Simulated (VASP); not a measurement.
# NiS (P6_3/mmc) in VASP: single point with LDA+U

Aim: the single point of NiS with LDA+U.

Program: VASP 6.6.1. These are calculated values, not measurements. Logs are shortened: lines on timing, memory, paths and dates and some standing lists are left out, and cuts for length are marked.

### 1 The structure

It takes space group P6_3/mmc (No. 194, hexagonal). Conventional cell: a = 3.425 Å, b = 3.425 Å, c = 5.340 Å, α = 90.00°, β = 90.00°, γ = 120.00°. Around Ni (site symmetry -3m) lie 6 S at 2.39 Å and 2 Ni at 2.67 Å. Around S (site symmetry -6m2) lie 6 Ni at 2.39 Å.

### 2 Single point, LDA+U

The input, INCAR:

```
PREC = Accurate
ENCUT = 520
EDIFF = 1E-6
ISMEAR = 0
SIGMA = 0.05
LREAL = False
LASPH = True
NELM = 150
ALGO = Normal
ISIF = 2
LWAVE = False
LCHARG = False
LMAXMIX = 4
LDAU = True
LDAUTYPE = 2
LDAUL = 2 -1
LDAUU = 4 0
LDAUJ = 0 0
LDAUPRINT = 1
GGA = CA
NBANDS = 24
```

The input, KPOINTS:

```
Automatic mesh
0
Gamma
  6 6 4
```

The input, POSCAR:

```
NiS
1.0
    3.4250012100      0.0000000000      0.0000000000
   -1.7125006100      2.9661380600      0.0000000000
    0.0000000000      0.0000000000      5.3399998700
Ni S
2 2
Direct
    0.0000000000      0.0000000000      0.0000000000
    0.0000000000      0.0000000000      0.5000000000
    0.3333333333      0.6666666667      0.2500000000
    0.6666666667      0.3333333333      0.7500000000
```

Potentials or basis: VASP PAW LDA potentials, release 64 (Ni, S).

Run with:

```bash
$ cat potpaw_LDA.64/Ni/POTCAR potpaw_LDA.64/S/POTCAR > POTCAR
$ mpirun -np 1 vasp_std > vasp.out
```

OUTCAR:

```text
PREC = Accurate
   ENCUT = 520
   EDIFF = 1E-6
   ISMEAR = 0
   LREAL = False
   LASPH = True
   NELM = 150
   ISIF = 2
   GGA = CA

 ion  position               nearest neighbor table
   1  0.000  0.000  0.000-   4 2.39   3 2.39   4 2.39   3 2.39   4 2.39   3 2.39   2 2.67   2 2.67

   2  0.000  0.000  0.500-   4 2.39   3 2.39   4 2.39   3 2.39   4 2.39   3 2.39   1 2.67   1 2.67

   3  0.333  0.667  0.250-   1 2.39   2 2.39   1 2.39   2 2.39   1 2.39   2 2.39
   4  0.667  0.333  0.750-   1 2.39   2 2.39   1 2.39   2 2.39   1 2.39   2 2.39

  LATTYP: Found a hexagonal cell.
 ALAT       =     3.4250012100
 C/A-ratio  =     1.5591234988

  Lattice vectors:

 A1 = (   3.4250012100,   0.0000000000,   0.0000000000)
 A2 = (  -1.7125006100,   2.9661380600,   0.0000000000)
 A3 = (   0.0000000000,   0.0000000000,   5.3399998700)

Analysis of symmetry for initial positions (statically):
=====================================================================
 Subroutine PRICEL returns:
 Original cell was already a primitive cell.

 Routine SETGRP: Setting up the symmetry group for a
 hexagonal supercell.

 Subroutine GETGRP returns: Found 24 space group operations
 (whereof 12 operations were pure point group operations)
 out of a pool of 24 trial point group operations.

The static configuration has the point symmetry D_3d.
 The point group associated with its full space group is D_6h.

Analysis of symmetry for dynamics (positions and initial velocities):
=====================================================================
 Subroutine PRICEL returns:
 Original cell was already a primitive cell.

 Routine SETGRP: Setting up the symmetry group for a
 hexagonal supercell.

 Subroutine GETGRP returns: Found 24 space group operations
 (whereof 12 operations were pure point group operations)
 out of a pool of 24 trial point group operations.

The dynamic configuration has the point symmetry D_3d.
 The point group associated with its full space group is D_6h.

 Subroutine INISYM returns: Found 24 space group operations
 (whereof 12 operations are pure point group operations),
 and found     1 'primitive' translations

----------------------------------------------------------------------------------------

                                     Primitive cell

  volume of cell :      54.2492

  direct lattice vectors                    reciprocal lattice vectors
     3.425001210  0.000000000  0.000000000     0.291970700  0.168569362  0.000000000
    -1.712500610  2.966138060  0.000000000     0.000000000  0.337138724  0.000000000
     0.000000000  0.000000000  5.339999870     0.000000000  0.000000000  0.187265922

  length of vectors
     3.425001210  3.425001216  5.339999870     0.337138724  0.337138724  0.187265922

  position of ions in fractional coordinates (direct lattice)
     0.000000000  0.000000000  0.000000000
     0.000000000  0.000000000  0.500000000
     0.333333333  0.666666667  0.250000000
     0.666666667  0.333333333  0.750000000

  ion indices of the primitive-cell ions
   primitive index   ion index
                 1           1
                 2           2
                 3           3
                 4           4

----------------------------------------------------------------------------------------

 KPOINTS: Automatic mesh

Automatic generation of k-mesh.
 Grid dimensions read from file:
 generate k-points for:    6    6    4

 Generating k-lattice:

  Cartesian coordinates                     Fractional coordinates (reciprocal lattice)
     0.048661783  0.028094894  0.000000000     0.166666667  0.000000000  0.000000000
     0.000000000  0.056189787  0.000000000     0.000000000  0.166666667  0.000000000
     0.000000000  0.000000000  0.046816481     0.000000000  0.000000000  0.250000000

  Length of vectors
     0.056189787  0.056189787  0.046816481

  Shift w.r.t. Gamma in fractional coordinates (k-lattice)
     0.000000000  0.000000000  0.000000000

 Subroutine IBZKPT returns following result:
 ===========================================

[... 45 lines left out ...]
   EDIFFG = 0.1E-04   stopping-criterion for IOM
   NSW    =      0    number of steps for IOM
   IBRION =     -1    ionic relax: 0-MD 1-quasi-New 2-CG
   NFREE  =      0    steps in history (QN), initial steepest desc. (CG)
   ISIF   =      2    stress and relaxation
   ISYM   =      2    0-nonsym 1-usesym 2-fastsym
   POTIM  = 0.5000    time-step for ionic-motion
   TEBEG  =    0.0;   TEEND  =   0.0 temperature during run
   PSTRESS=    0.0 pullay stress
   NELECT =      32.0000    total number of electrons
   NUPDOWN=      -1.0000    fix difference up-down
   EMIN   =  10.00;   EMAX   =-10.00  energy-range for DOS
   EFERMI =   0.00;   METHOD = LEGACY
   ISMEAR =     0;   SIGMA  =   0.05  broadening in eV -4-tet -1-fermi 0-gaus
   EFERMI_NEDOS =   21; number of points for ismear=-14 and -15
   IALGO  =     38    algorithm
   IMIX   =      4    mixing-type and parameters
     AMIX     =   0.40;   BMIX     =  1.00
     AMIX_MAG =   1.60;   BMIX_MAG =  1.00
  volume/ion in A,a.u.               =      13.56        91.52
  Fermi-wavevector in a.u.,A,eV,Ry     =   1.372968  2.594533 25.647537  1.885041
  Thomas-Fermi vector in A             =   2.498527
   LORBIT       =      0    0 simple, 1 ext, 2 COOP (PROOUT), +10 PAW based schemes
 LDA+U is selected, type is set to LDAUTYPE =  2
   angular momentum for each species LDAUL =     2   -1
   U (eV)           for each species LDAUU =   4.0  0.0
   J (eV)           for each species LDAUJ =   0.0  0.0
   GGA     = CA    functional components
   LHFCALC =     F    Hartree Fock is set to
   AEXX    =    0.0000 exact exchange contribution
   IVDW    =     0    specifies the selected vdW correction
   LEPSILON=     F    determine dielectric tensor
   LRPA    =     F    only Hartree local field effects (RPA)
 non-spin polarized calculation
 Gauss-broadening in eV      SIGMA  =   0.05
  energy-cutoff  :      520.00
  volume of cell :       54.25
 maximum number of plane-waves:      1484
 NGX is ok and might be reduce to    28
   NGX = 13   NGY = 13   NGZ = 19

atom =   1  type =  1  l = 2

 onsite density matrix

spin component  1

  0.8754  0.0000  0.0000  0.0818  0.0000
  0.0000  0.8150  0.0000 -0.0000  0.0818
  0.0000  0.0000  0.9362  0.0000  0.0000
  0.0818 -0.0000  0.0000  0.8150 -0.0000
  0.0000  0.0818  0.0000 -0.0000  0.8754

spin component  2

  0.8754  0.0000  0.0000  0.0818  0.0000
  0.0000  0.8150  0.0000 -0.0000  0.0818
  0.0000  0.0000  0.9362  0.0000  0.0000
  0.0818 -0.0000  0.0000  0.8150 -0.0000
  0.0000  0.0818  0.0000 -0.0000  0.8754

 occupancies and eigenvectors

  o =  0.7580  v =  0.5175 -0.3488 -0.0000 -0.7426  0.2431  0.0000  0.0000  0.0000  0.0000  0.0000      0.0000  0.0000  0.0000  0.0000  0.0000  0.0000  0.0000  0.0000  0.0000  0.0000
  o =  0.7580  v =  0.0000  0.0000  0.0000  0.0000  0.0000  0.5175 -0.3488 -0.0000 -0.7426  0.2431      0.0000  0.0000  0.0000  0.0000  0.0000  0.0000  0.0000  0.0000  0.0000  0.0000
  o =  0.7580  v = -0.2431 -0.7426 -0.0000  0.3488  0.5175  0.0000  0.0000  0.0000  0.0000  0.0000      0.0000  0.0000  0.0000  0.0000  0.0000  0.0000  0.0000  0.0000  0.0000  0.0000
  o =  0.7580  v =  0.0000  0.0000  0.0000  0.0000  0.0000 -0.2431 -0.7426 -0.0000  0.3488  0.5175      0.0000  0.0000  0.0000  0.0000  0.0000  0.0000  0.0000  0.0000  0.0000  0.0000
  o =  0.9323  v =  0.0000  0.0000  0.0000  0.0000  0.0000  0.7426  0.2431 -0.0000  0.5175  0.3488      0.0000  0.0000  0.0000  0.0000  0.0000  0.0000  0.0000  0.0000  0.0000  0.0000
  o =  0.9323  v =  0.7426  0.2431 -0.0000  0.5175  0.3488  0.0000  0.0000  0.0000  0.0000  0.0000      0.0000  0.0000  0.0000  0.0000  0.0000  0.0000  0.0000  0.0000  0.0000  0.0000
  o =  0.9323  v =  0.0000  0.0000  0.0000  0.0000  0.0000 -0.3488  0.5175 -0.0000 -0.2431  0.7426      0.0000  0.0000  0.0000  0.0000  0.0000  0.0000  0.0000  0.0000  0.0000  0.0000
  o =  0.9323  v = -0.3488  0.5175 -0.0000 -0.2431  0.7426  0.0000  0.0000  0.0000  0.0000  0.0000      0.0000  0.0000  0.0000  0.0000  0.0000  0.0000  0.0000  0.0000  0.0000  0.0000
  o =  0.9362  v =  0.0000  0.0000  1.0000  0.0000  0.0000  0.0000  0.0000  0.0000  0.0000  0.0000      0.0000  0.0000  0.0000  0.0000  0.0000  0.0000  0.0000  0.0000  0.0000  0.0000
  o =  0.9362  v =  0.0000  0.0000  0.0000  0.0000  0.0000  0.0000  0.0000  1.0000  0.0000  0.0000      0.0000  0.0000  0.0000  0.0000  0.0000  0.0000  0.0000  0.0000  0.0000  0.0000

atom =   2  type =  1  l = 2

 onsite density matrix

spin component  1

  0.8754 -0.0000  0.0000 -0.0818  0.0000
 -0.0000  0.8150 -0.0000 -0.0000 -0.0818
  0.0000 -0.0000  0.9362 -0.0000  0.0000
 -0.0818 -0.0000 -0.0000  0.8150  0.0000
  0.0000 -0.0818  0.0000  0.0000  0.8754

spin component  2

  0.8754 -0.0000  0.0000 -0.0818  0.0000
 -0.0000  0.8150 -0.0000 -0.0000 -0.0818
  0.0000 -0.0000  0.9362 -0.0000  0.0000
 -0.0818 -0.0000 -0.0000  0.8150  0.0000
  0.0000 -0.0818  0.0000  0.0000  0.8754

 occupancies and eigenvectors

  o =  0.7580  v =  0.5175  0.3488 -0.0000  0.7426  0.2431  0.0000  0.0000  0.0000  0.0000  0.0000      0.0000  0.0000  0.0000  0.0000  0.0000  0.0000  0.0000  0.0000  0.0000  0.0000
  o =  0.7580  v =  0.0000  0.0000  0.0000  0.0000  0.0000  0.5175  0.3488 -0.0000  0.7426  0.2431      0.0000  0.0000  0.0000  0.0000  0.0000  0.0000  0.0000  0.0000  0.0000  0.0000
  o =  0.7580  v = -0.2431  0.7426 -0.0000 -0.3488  0.5175  0.0000  0.0000  0.0000  0.0000  0.0000      0.0000  0.0000  0.0000  0.0000  0.0000  0.0000  0.0000  0.0000  0.0000  0.0000
  o =  0.7580  v =  0.0000  0.0000  0.0000  0.0000  0.0000 -0.2431  0.7426 -0.0000 -0.3488  0.5175      0.0000  0.0000  0.0000  0.0000  0.0000  0.0000  0.0000  0.0000  0.0000  0.0000
  o =  0.9323  v =  0.0000  0.0000  0.0000  0.0000  0.0000  0.7426 -0.2431 -0.0000 -0.5175  0.3488      0.0000  0.0000  0.0000  0.0000  0.0000  0.0000  0.0000  0.0000  0.0000  0.0000
  o =  0.9323  v =  0.7426 -0.2431 -0.0000 -0.5175  0.3488  0.0000  0.0000  0.0000  0.0000  0.0000      0.0000  0.0000  0.0000  0.0000  0.0000  0.0000  0.0000  0.0000  0.0000  0.0000
  o =  0.9323  v =  0.0000  0.0000  0.0000  0.0000  0.0000 -0.3488 -0.5175 -0.0000  0.2431  0.7426      0.0000  0.0000  0.0000  0.0000  0.0000  0.0000  0.0000  0.0000  0.0000  0.0000
  o =  0.9323  v = -0.3488 -0.5175 -0.0000  0.2431  0.7426  0.0000  0.0000  0.0000  0.0000  0.0000      0.0000  0.0000  0.0000  0.0000  0.0000  0.0000  0.0000  0.0000  0.0000  0.0000
  o =  0.9362  v =  0.0000 -0.0000  1.0000 -0.0000  0.0000  0.0000  0.0000  0.0000  0.0000  0.0000      0.0000  0.0000  0.0000  0.0000  0.0000  0.0000  0.0000  0.0000  0.0000  0.0000
  o =  0.9362  v =  0.0000  0.0000  0.0000  0.0000  0.0000  0.0000 -0.0000  1.0000 -0.0000  0.0000      0.0000  0.0000  0.0000  0.0000  0.0000  0.0000  0.0000  0.0000  0.0000  0.0000

 number of electron      31.9999984 magnetization

 Free energy of the ion-electron system (eV)
  ---------------------------------------------------
  ext. energy  EPLUGINS =         0.00000000
  ---------------------------------------------------
  free energy    TOTEN  =       -19.26032865 eV

  energy without entropy =      -19.25694418  energy(sigma->0) =      -19.25863641

 E-fermi :   7.9886     XC(G=0): -12.0153

 val. band max:        7.9682741739   @ k =   0.3333  -0.0000   0.5000
 cond. band min:       8.0442282473   @ k =   0.3333   0.1667   0.2500
 fundamental gap:      0.0759540734
 Fermi energy:         7.9885736926

 k-point     1 :       0.0000    0.0000    0.0000
  band No.  band energies     occupation
      1      -7.3966      2.00000
      2      -5.1474      2.00000
      3       0.4783      2.00000
      4       3.2581      2.00000
      5       3.2581      2.00000
      6       4.2026      2.00000
[... 556 lines left out ...]
     23      17.3542      0.00000
     24      17.3542      0.00000

------------------------ aborting loop because EDIFF is reached ----------------------------------------

  FORCE on cell =-STRESS in cart. coord.  units (eV):
  Direction    XX          YY          ZZ          XY          YZ          ZX
  --------------------------------------------------------------------------------------
  -------------------------------------------------------------------------------------
  Total       -5.0331604     -5.0331605     -6.5189359      0.0000000      0.0000000      0.0000000
  in kB     -148.6476404   -148.6476408   -192.5280237      0.0000003      0.0000000      0.0000000
  external PRESSURE =    -163.2744350 kB  Pullay stress =       0.0000000 kB

 VOLUME and BASIS-vectors are now :
 -----------------------------------------------------------------------------
  energy-cutoff  :      520.00
  volume of cell :       54.25
      direct lattice vectors                 reciprocal lattice vectors
     3.425001210  0.000000000  0.000000000     0.291970700  0.168569362  0.000000000
    -1.712500610  2.966138060  0.000000000     0.000000000  0.337138724  0.000000000
     0.000000000  0.000000000  5.339999870     0.000000000  0.000000000  0.187265922

 POSITION                                       TOTAL-FORCE (eV/Angst)
 -----------------------------------------------------------------------------------
      0.00000      0.00000      0.00000        -0.000000      0.000000      0.000000
      0.00000      0.00000      2.67000        -0.000000      0.000000      0.000000
     -0.00000      1.97743      1.33500         0.000000      0.000000      0.000000
      1.71250      0.98871      4.00500         0.000000      0.000000     -0.000000
 -----------------------------------------------------------------------------------
    total drift:                               -0.000000     -0.000000     -0.000000

  FREE ENERGIE OF THE ION-ELECTRON SYSTEM (eV)
  ---------------------------------------------------
  free  energy   TOTEN  =       -19.2603286474 eV

  energy  without entropy=      -19.2569441781  energy(sigma->0) =      -19.25863641
```

Run time: 12 s. Hardware: 1 thread of Intel Xeon 6975P-C (Granite Rapids), shared host; peak memory 0.15 GiB.

Results:

```
Free energy            : -19.2603 eV
Pressure               : -16.3 GPa
Band gap on the k mesh : none (metal or under the smearing width)
```

Eigenvalues of the final occupation matrices:
```csv
site,spin,trace,eigenvalues
site 1 d,1,4.32,0.76 0.76 0.93 0.93 0.94
site 1 d,2,4.32,0.76 0.76 0.93 0.93 0.94
site 2 d,1,4.32,0.76 0.76 0.93 0.93 0.94
site 2 d,2,4.32,0.76 0.76 0.93 0.93 0.94
```

Caveat: the run has no spin polarisation; U without spin polarisation on a metal has little footing.
